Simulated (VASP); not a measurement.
# LaTl3 (Pm-3m) in VASP: notebook

LaTl3 is run at these levels: r2SCAN; tasks: single point.

Program: VASP 6.6.1. These are calculated values, not measurements. Logs are shortened: lines on timing, memory, paths and dates and some standing lists are left out, and cuts for length are marked.

### 1 The cell of the first run

Symmetry: Pm-3m, No. 221, cubic system. Conventional cell: a = 4.765 Å, b = 4.765 Å, c = 4.765 Å, α = 90.00°, β = 90.00°, γ = 90.00°. Within 4.4 Å of La (site symmetry m-3m) lie 12 Tl at 3.37 Å. Within 4.4 Å of Tl (site symmetry 4/mmm) lie 4 La at 3.37 Å and 8 Tl at 3.37 Å.

### 2 Single point, r2SCAN

POSCAR reads:

```
LaTl3
1.0
    4.7652655800      0.0000000000      0.0000000000
    0.0000000000      4.7652655800      0.0000000000
    0.0000000000      0.0000000000      4.7652655800
La Tl
1 3
Direct
    0.0000000000      0.0000000000      0.0000000000
    0.0000000000      0.5000000000      0.5000000000
    0.5000000000      0.0000000000      0.5000000000
    0.5000000000      0.5000000000      0.0000000000
```

INCAR.step1 reads:

```
SYSTEM = LaTl3
PREC = Accurate
ENCUT = 520
ISMEAR = -1
SIGMA = 0.1
LREAL = .FALSE.
LASPH = .TRUE.
NELM = 80
NBANDS = 33
GGA = PE
ALGO = Normal
EDIFF = 1E-4
LWAVE = .TRUE.
LCHARG = .FALSE.
```

INCAR.step2 reads:

```
SYSTEM = LaTl3
PREC = Accurate
ENCUT = 520
EDIFF = 1E-6
ISMEAR = -1
SIGMA = 0.1
LREAL = .FALSE.
LASPH = .TRUE.
NELM = 80
ALGO = Normal
ISIF = 2
LWAVE = .FALSE.
LCHARG = .FALSE.
METAGGA = R2SCAN
LMIXTAU = .TRUE.
NBANDS = 33
ISTART = 1
```

KPOINTS reads:

```
Automatic mesh
0
G
  7 7 7
  0 0 0
```

Potentials or basis: VASP PAW PBE potentials, release 64 (La, Tl_d).

Started as:

```bash
> cat potpaw_PBE.64/La/POTCAR potpaw_PBE.64/Tl_d/POTCAR > POTCAR
> cp INCAR.step1 INCAR
> mpirun -np 1 vasp_std > vasp.out
> cp INCAR.step2 INCAR
> mpirun -np 1 vasp_std > vasp.out
```

OUTCAR:

```text
SYSTEM = LaTl3
   PREC = Accurate
   ENCUT = 520
   EDIFF = 1E-6
   ISMEAR = -1
   LREAL = .FALSE.
   LASPH = .TRUE.
   NELM = 80
   ISIF = 2
   METAGGA = R2SCAN
   ISTART = 1

 ion  position               nearest neighbor table
   1  0.000  0.000  0.000-   2 3.37   3 3.37   4 3.37   2 3.37   3 3.37   2 3.37   4 3.37   2 3.37
                             3 3.37   4 3.37   3 3.37   4 3.37
   2  0.000  0.500  0.500-   1 3.37   3 3.37   4 3.37   1 3.37   4 3.37   1 3.37   3 3.37   1 3.37
                             3 3.37   4 3.37   4 3.37   3 3.37
   3  0.500  0.000  0.500-   1 3.37   2 3.37   4 3.37   1 3.37   4 3.37   2 3.37   4 3.37   4 3.37
                             1 3.37   2 3.37   1 3.37   2 3.37
   4  0.500  0.500  0.000-   1 3.37   2 3.37   3 3.37   2 3.37   3 3.37   1 3.37   3 3.37   3 3.37
                             1 3.37   2 3.37   2 3.37   1 3.37

  LATTYP: Found a simple cubic cell.
 ALAT       =     4.7652655800

  Lattice vectors:

 A1 = (   4.7652655800,   0.0000000000,   0.0000000000)
 A2 = (   0.0000000000,   4.7652655800,   0.0000000000)
 A3 = (   0.0000000000,   0.0000000000,   4.7652655800)

Analysis of symmetry for initial positions (statically):
=====================================================================
 Subroutine PRICEL returns:
 Original cell was already a primitive cell.

 Routine SETGRP: Setting up the symmetry group for a
 simple cubic supercell.

 Subroutine GETGRP returns: Found 48 space group operations
 (whereof 48 operations were pure point group operations)
 out of a pool of 48 trial point group operations.

The static configuration has the point symmetry O_h .

Analysis of symmetry for dynamics (positions and initial velocities):
=====================================================================
 Subroutine PRICEL returns:
 Original cell was already a primitive cell.

 Routine SETGRP: Setting up the symmetry group for a
 simple cubic supercell.

 Subroutine GETGRP returns: Found 48 space group operations
 (whereof 48 operations were pure point group operations)
 out of a pool of 48 trial point group operations.

The dynamic configuration has the point symmetry O_h .

 Subroutine INISYM returns: Found 48 space group operations
 (whereof 48 operations are pure point group operations),
 and found     1 'primitive' translations

----------------------------------------------------------------------------------------

                                     Primitive cell

  volume of cell :     108.2085

  direct lattice vectors                    reciprocal lattice vectors
     4.765265580  0.000000000  0.000000000     0.209851892  0.000000000  0.000000000
     0.000000000  4.765265580  0.000000000     0.000000000  0.209851892  0.000000000
     0.000000000  0.000000000  4.765265580     0.000000000  0.000000000  0.209851892

  length of vectors
     4.765265580  4.765265580  4.765265580     0.209851892  0.209851892  0.209851892

  position of ions in fractional coordinates (direct lattice)
     0.000000000  0.000000000  0.000000000
     0.000000000  0.500000000  0.500000000
     0.500000000  0.000000000  0.500000000
     0.500000000  0.500000000  0.000000000

  ion indices of the primitive-cell ions
   primitive index   ion index
                 1           1
                 2           2
                 3           3
                 4           4

----------------------------------------------------------------------------------------

 KPOINTS: Automatic mesh

Automatic generation of k-mesh.
 Grid dimensions read from file:
 generate k-points for:    7    7    7

 Generating k-lattice:

  Cartesian coordinates                     Fractional coordinates (reciprocal lattice)
     0.029978842  0.000000000  0.000000000     0.142857143  0.000000000  0.000000000
     0.000000000  0.029978842  0.000000000     0.000000000  0.142857143  0.000000000
     0.000000000  0.000000000  0.029978842     0.000000000  0.000000000  0.142857143

  Length of vectors
     0.029978842  0.029978842  0.029978842

  Shift w.r.t. Gamma in fractional coordinates (k-lattice)
     0.000000000  0.000000000  0.000000000

 Subroutine IBZKPT returns following result:
 ===========================================

 Found     20 irreducible k-points:

 Following reciprocal coordinates:
            Coordinates               Weight
  0.000000  0.000000  0.000000      1.000000
  0.142857  0.000000  0.000000      6.000000
  0.285714  0.000000  0.000000      6.000000
  0.428571  0.000000  0.000000      6.000000
  0.142857  0.142857  0.000000     12.000000
  0.285714  0.142857  0.000000     24.000000
[... 12 lines left out ...]
  0.428571  0.428571  0.285714     24.000000
  0.428571  0.428571  0.428571      8.000000
   k-points           NKPTS =     20   k-points in BZ     NKDIM =     20   number of bands    NBANDS=     33
   number of dos      NEDOS =    301   number of ions     NIONS =      4
   total plane-waves  NPLWV =  46656
   dimension x,y,z NGX =    36 NGY =   36 NGZ =   36
   dimension x,y,z NGXF=    72 NGYF=   72 NGZF=   72
   ions per type =               1   3
   NGX,Y,Z   is equivalent  to a cutoff of  12.56, 12.56, 12.56 a.u.
   NGXF,Y,Z  is equivalent  to a cutoff of  25.12, 25.12, 25.12 a.u.
 SYSTEM =  LaTl3
   PREC   = accura    normal or accurate (medium, high low for compatibility)
   ISTART =      1    job   : 0-new  1-cont  2-samecut
   ICHARG =      0    charge: 1-file 2-atom 10-const
   ISPIN  =      1    spin polarized calculation?
   LNONCOLLINEAR =      F non collinear calculations
   LSORBIT =      F    spin-orbit coupling
   LASPH  =      T    aspherical Exc in radial PAW
   ENCUT  =  520.0 eV  38.22 Ry    6.18 a.u.   8.86  8.86  8.86*2*pi/ulx,y,z
   NELM   =     80;   NELMIN=  2; NELMDL=  0     # of ELM steps
   EDIFF  = 0.1E-05   stopping-criterion for ELM
   LREAL  =      F    real-space projection
   EDIFFG = 0.1E-04   stopping-criterion for IOM
   NSW    =      0    number of steps for IOM
   IBRION =     -1    ionic relax: 0-MD 1-quasi-New 2-CG
   NFREE  =      0    steps in history (QN), initial steepest desc. (CG)
   ISIF   =      2    stress and relaxation
   ISYM   =      2    0-nonsym 1-usesym 2-fastsym
   POTIM  = 0.5000    time-step for ionic-motion
   TEBEG  =    0.0;   TEEND  =   0.0 temperature during run
   PSTRESS=    0.0 pullay stress
   NELECT =      50.0000    total number of electrons
   NUPDOWN=      -1.0000    fix difference up-down
   EMIN   =  10.00;   EMAX   =-10.00  energy-range for DOS
   EFERMI =   0.00;   METHOD = LEGACY
   ISMEAR =    -1;   SIGMA  =   0.10  broadening in eV -4-tet -1-fermi 0-gaus
   EFERMI_NEDOS =   21; number of points for ismear=-14 and -15
   IALGO  =     38    algorithm
   IMIX   =      4    mixing-type and parameters
     AMIX     =   0.40;   BMIX     =  1.00
     AMIX_MAG =   1.60;   BMIX_MAG =  1.00
  volume/ion in A,a.u.               =      27.05       182.56
  Fermi-wavevector in a.u.,A,eV,Ry     =   1.265643  2.391718 21.794506  1.601851
  Thomas-Fermi vector in A             =   2.398885
   LORBIT       =      0    0 simple, 1 ext, 2 COOP (PROOUT), +10 PAW based schemes
   METAGGA = R2SCAN    functional components
   LHFCALC =     F    Hartree Fock is set to
   AEXX    =    0.0000 exact exchange contribution
   IVDW    =     0    specifies the selected vdW correction
   LEPSILON=     F    determine dielectric tensor
   LRPA    =     F    only Hartree local field effects (RPA)
 non-spin polarized calculation
  energy-cutoff  :      520.00
  volume of cell :      108.21
 maximum number of plane-waves:      2945
 NGX is ok and might be reduce to    36
   NGX = 17   NGY = 17   NGZ = 17

 number of electron      50.0000013 magnetization

 Free energy of the ion-electron system (eV)
  ---------------------------------------------------
  ext. energy  EPLUGINS =         0.00000000
  ---------------------------------------------------
  free energy    TOTEN  =      -190.96436084 eV

  energy without entropy =     -190.89521571  energy(sigma->0) =     -190.92978827

 E-fermi :   8.2553     XC(G=0): -11.3882

 val. band max:        8.2529575164   @ k =   0.2857   0.0000   0.0000
 cond. band min:       8.3727782627   @ k =   0.1429   0.1429   0.0000
 fundamental gap:      0.1198207463
 Fermi energy:         8.2553327336

 k-point     1 :       0.0000    0.0000    0.0000
  band No.  band energies     occupation
      1     -25.7313      2.00000
      2      -9.0698      2.00000
      3      -9.0698      2.00000
      4      -9.0698      2.00000
      5      -4.2376      2.00000
      6      -4.2376      2.00000
[... 25 lines left out ...]
     32      10.8382      0.00000
     33      10.9766      0.00000

 k-point     2 :       0.1429    0.0000    0.0000
  band No.  band energies     occupation
      1     -25.7303      2.00000
      2      -9.1098      2.00000
      3      -9.0754      2.00000
      4      -9.0754      2.00000
      5      -4.2257      2.00000
      6      -4.1919      2.00000
[... 25 lines left out ...]
     32      10.8209      0.00000
     33      10.9791      0.00000

 k-point     3 :       0.2857    0.0000    0.0000
  band No.  band energies     occupation
      1     -25.7280      2.00000
      2      -9.1968      2.00000
      3      -9.0879      2.00000
      4      -9.0879      2.00000
      5      -4.1967      2.00000
      6      -4.0838      2.00000
[... 25 lines left out ...]
     32      10.7670      0.00000
     33      10.8960      0.00000

 k-point     4 :       0.4286    0.0000    0.0000
  band No.  band energies     occupation
      1     -25.7261      2.00000
      2      -9.2639      2.00000
      3      -9.0978      2.00000
      4      -9.0978      2.00000
      5      -4.1701      2.00000
      6      -3.9739      2.00000
[... 25 lines left out ...]
     32      10.6751      0.00000
     33      10.8689      0.00000

 k-point     5 :       0.1429    0.1429    0.0000
  band No.  band energies     occupation
      1     -25.7293      2.00000
      2      -9.1249      2.00000
      3      -9.0991      2.00000
      4      -9.0808      2.00000
      5      -4.1899      2.00000
      6      -4.1813      2.00000
[... 460 lines left out ...]
 k-point    18 :       0.4286    0.2857    0.2857
  band No.  band energies     occupation
      1     -25.7216      2.00000
      2      -9.2042      2.00000
      3      -9.1703      2.00000
      4      -9.1377      2.00000
      5      -4.0867      2.00000
      6      -3.9930      2.00000
[... 25 lines left out ...]
     32      10.6038      0.00000
     33      10.7231      0.00000

 k-point    19 :       0.4286    0.4286    0.2857
  band No.  band energies     occupation
      1     -25.7205      2.00000
      2      -9.1880      2.00000
      3      -9.1772      2.00000
      4      -9.1436      2.00000
      5      -4.0686      2.00000
      6      -4.0140      2.00000
[... 25 lines left out ...]
     32      10.6064      0.00000
     33      10.7151      0.00000

 k-point    20 :       0.4286    0.4286    0.4286
  band No.  band energies     occupation
      1     -25.7195      2.00000
      2      -9.1693      2.00000
      3      -9.1582      2.00000
      4      -9.1582      2.00000
      5      -4.0916      2.00000
      6      -4.0603      2.00000
[... 25 lines left out ...]
     32      10.5724      0.00000
     33      10.7175      0.00000

------------------------ aborting loop because EDIFF is reached ----------------------------------------

  FORCE on cell =-STRESS in cart. coord.  units (eV):
  Direction    XX          YY          ZZ          XY          YZ          ZX
  --------------------------------------------------------------------------------------
  -------------------------------------------------------------------------------------
  Total        2.3276482      2.3276482      2.3276482      0.0000000      0.0000000      0.0000000
  in kB       34.4640717     34.4640717     34.4640717      0.0000000      0.0000000      0.0000000
  external PRESSURE =      34.4640717 kB  Pullay stress =       0.0000000 kB

 VOLUME and BASIS-vectors are now :
 -----------------------------------------------------------------------------
  energy-cutoff  :      520.00
  volume of cell :      108.21
      direct lattice vectors                 reciprocal lattice vectors
     4.765265580  0.000000000  0.000000000     0.209851892  0.000000000  0.000000000
     0.000000000  4.765265580  0.000000000     0.000000000  0.209851892  0.000000000
     0.000000000  0.000000000  4.765265580     0.000000000  0.000000000  0.209851892

 POSITION                                       TOTAL-FORCE (eV/Angst)
 -----------------------------------------------------------------------------------
      0.00000      0.00000      0.00000         0.000000      0.000000      0.000000
      0.00000      2.38263      2.38263         0.000000      0.000000      0.000000
      2.38263      0.00000      2.38263         0.000000      0.000000      0.000000
      2.38263      2.38263      0.00000         0.000000      0.000000      0.000000
 -----------------------------------------------------------------------------------
    total drift:                                0.000000      0.000000      0.000000

  FREE ENERGIE OF THE ION-ELECTRON SYSTEM (eV)
  ---------------------------------------------------
  free  energy   TOTEN  =      -190.9643608369 eV

  energy  without entropy=     -190.8952157130  energy(sigma->0) =     -190.92978827
```

Run time: 6.8 min. Hardware: 1 thread of Oxide Virtual Turin-like, shared host; peak memory 0.23 GiB.

What came out:

```yaml
Free_energy: -190.9644 eV
Pressure: 3.4 GPa
Band_gap_on_the_k_mesh: zero (band 25 reaches 8.39 eV, above the bottom of band 26 at 6.81 eV)
```

Caveat: the PAW data sets were made with another functional, which shifts forces and pressure a little; spin-orbit coupling is left out, which moves the levels of the heavy elements.

### 3 Single point, r2SCAN

This run uses another cell than the first one, of 27.63 Å³/atom, 1.021 times its volume.

POSCAR reads:

```
LaTl3
1.0
    4.7988248900      0.0000000000      0.0000000000
    0.0000000000      4.7988248900      0.0000000000
    0.0000000000      0.0000000000      4.7988248900
La Tl
1 3
Direct
    0.0000000000      0.0000000000      0.0000000000
    0.0000000000      0.5000000000      0.5000000000
    0.5000000000      0.0000000000      0.5000000000
    0.5000000000      0.5000000000      0.0000000000
```

INCAR.step1 is that of step 2.

Edit INCAR.step2 of step 2 so:

```diff
@@ -12,5 +12,7 @@
 LWAVE = .FALSE.
-LCHARG = .FALSE.
+LCHARG = .TRUE.
 METAGGA = R2SCAN
 LMIXTAU = .TRUE.
+LELF = .TRUE.
+LVHAR = .TRUE.
 NBANDS = 33
```

KPOINTS reads:

```
regular mesh
0
G
  7 7 7
  0 0 0
```

Potentials or basis: VASP PAW PBE potentials, release 64 (La, Tl_d).

Started as:

```bash
> cat potpaw_PBE.64/La/POTCAR potpaw_PBE.64/Tl_d/POTCAR > POTCAR
> cp INCAR.step1 INCAR
> mpirun -np 1 vasp_std > vasp.out
> cp INCAR.step2 INCAR
> mpirun -np 1 vasp_std > vasp.out
```

It took 6.6 min on 1 thread of Oxide Virtual Turin-like, shared host; peak memory 0.23 GiB.

It converged, with:

- Free energy: -191.0061 eV
- Pressure: 2.2 GPa
- Band gap on the k mesh: zero (band 25 reaches 8.14 eV, above the bottom of band 26 at 6.58 eV)

Levels at points of the mesh, in eV from the Fermi level:
```csv
k point,band 23,band 24,band 25,band 26,band 27,band 28
"(0.00, 0.00, 0.00)",-1.08,-1.08,-1.08,1.67,1.67,1.67
```

Caveat: the PAW data sets were made with another functional, which shifts forces and pressure a little; spin-orbit coupling is left out, which moves the levels of the heavy elements.

(Part 1 of 2 ends here.)
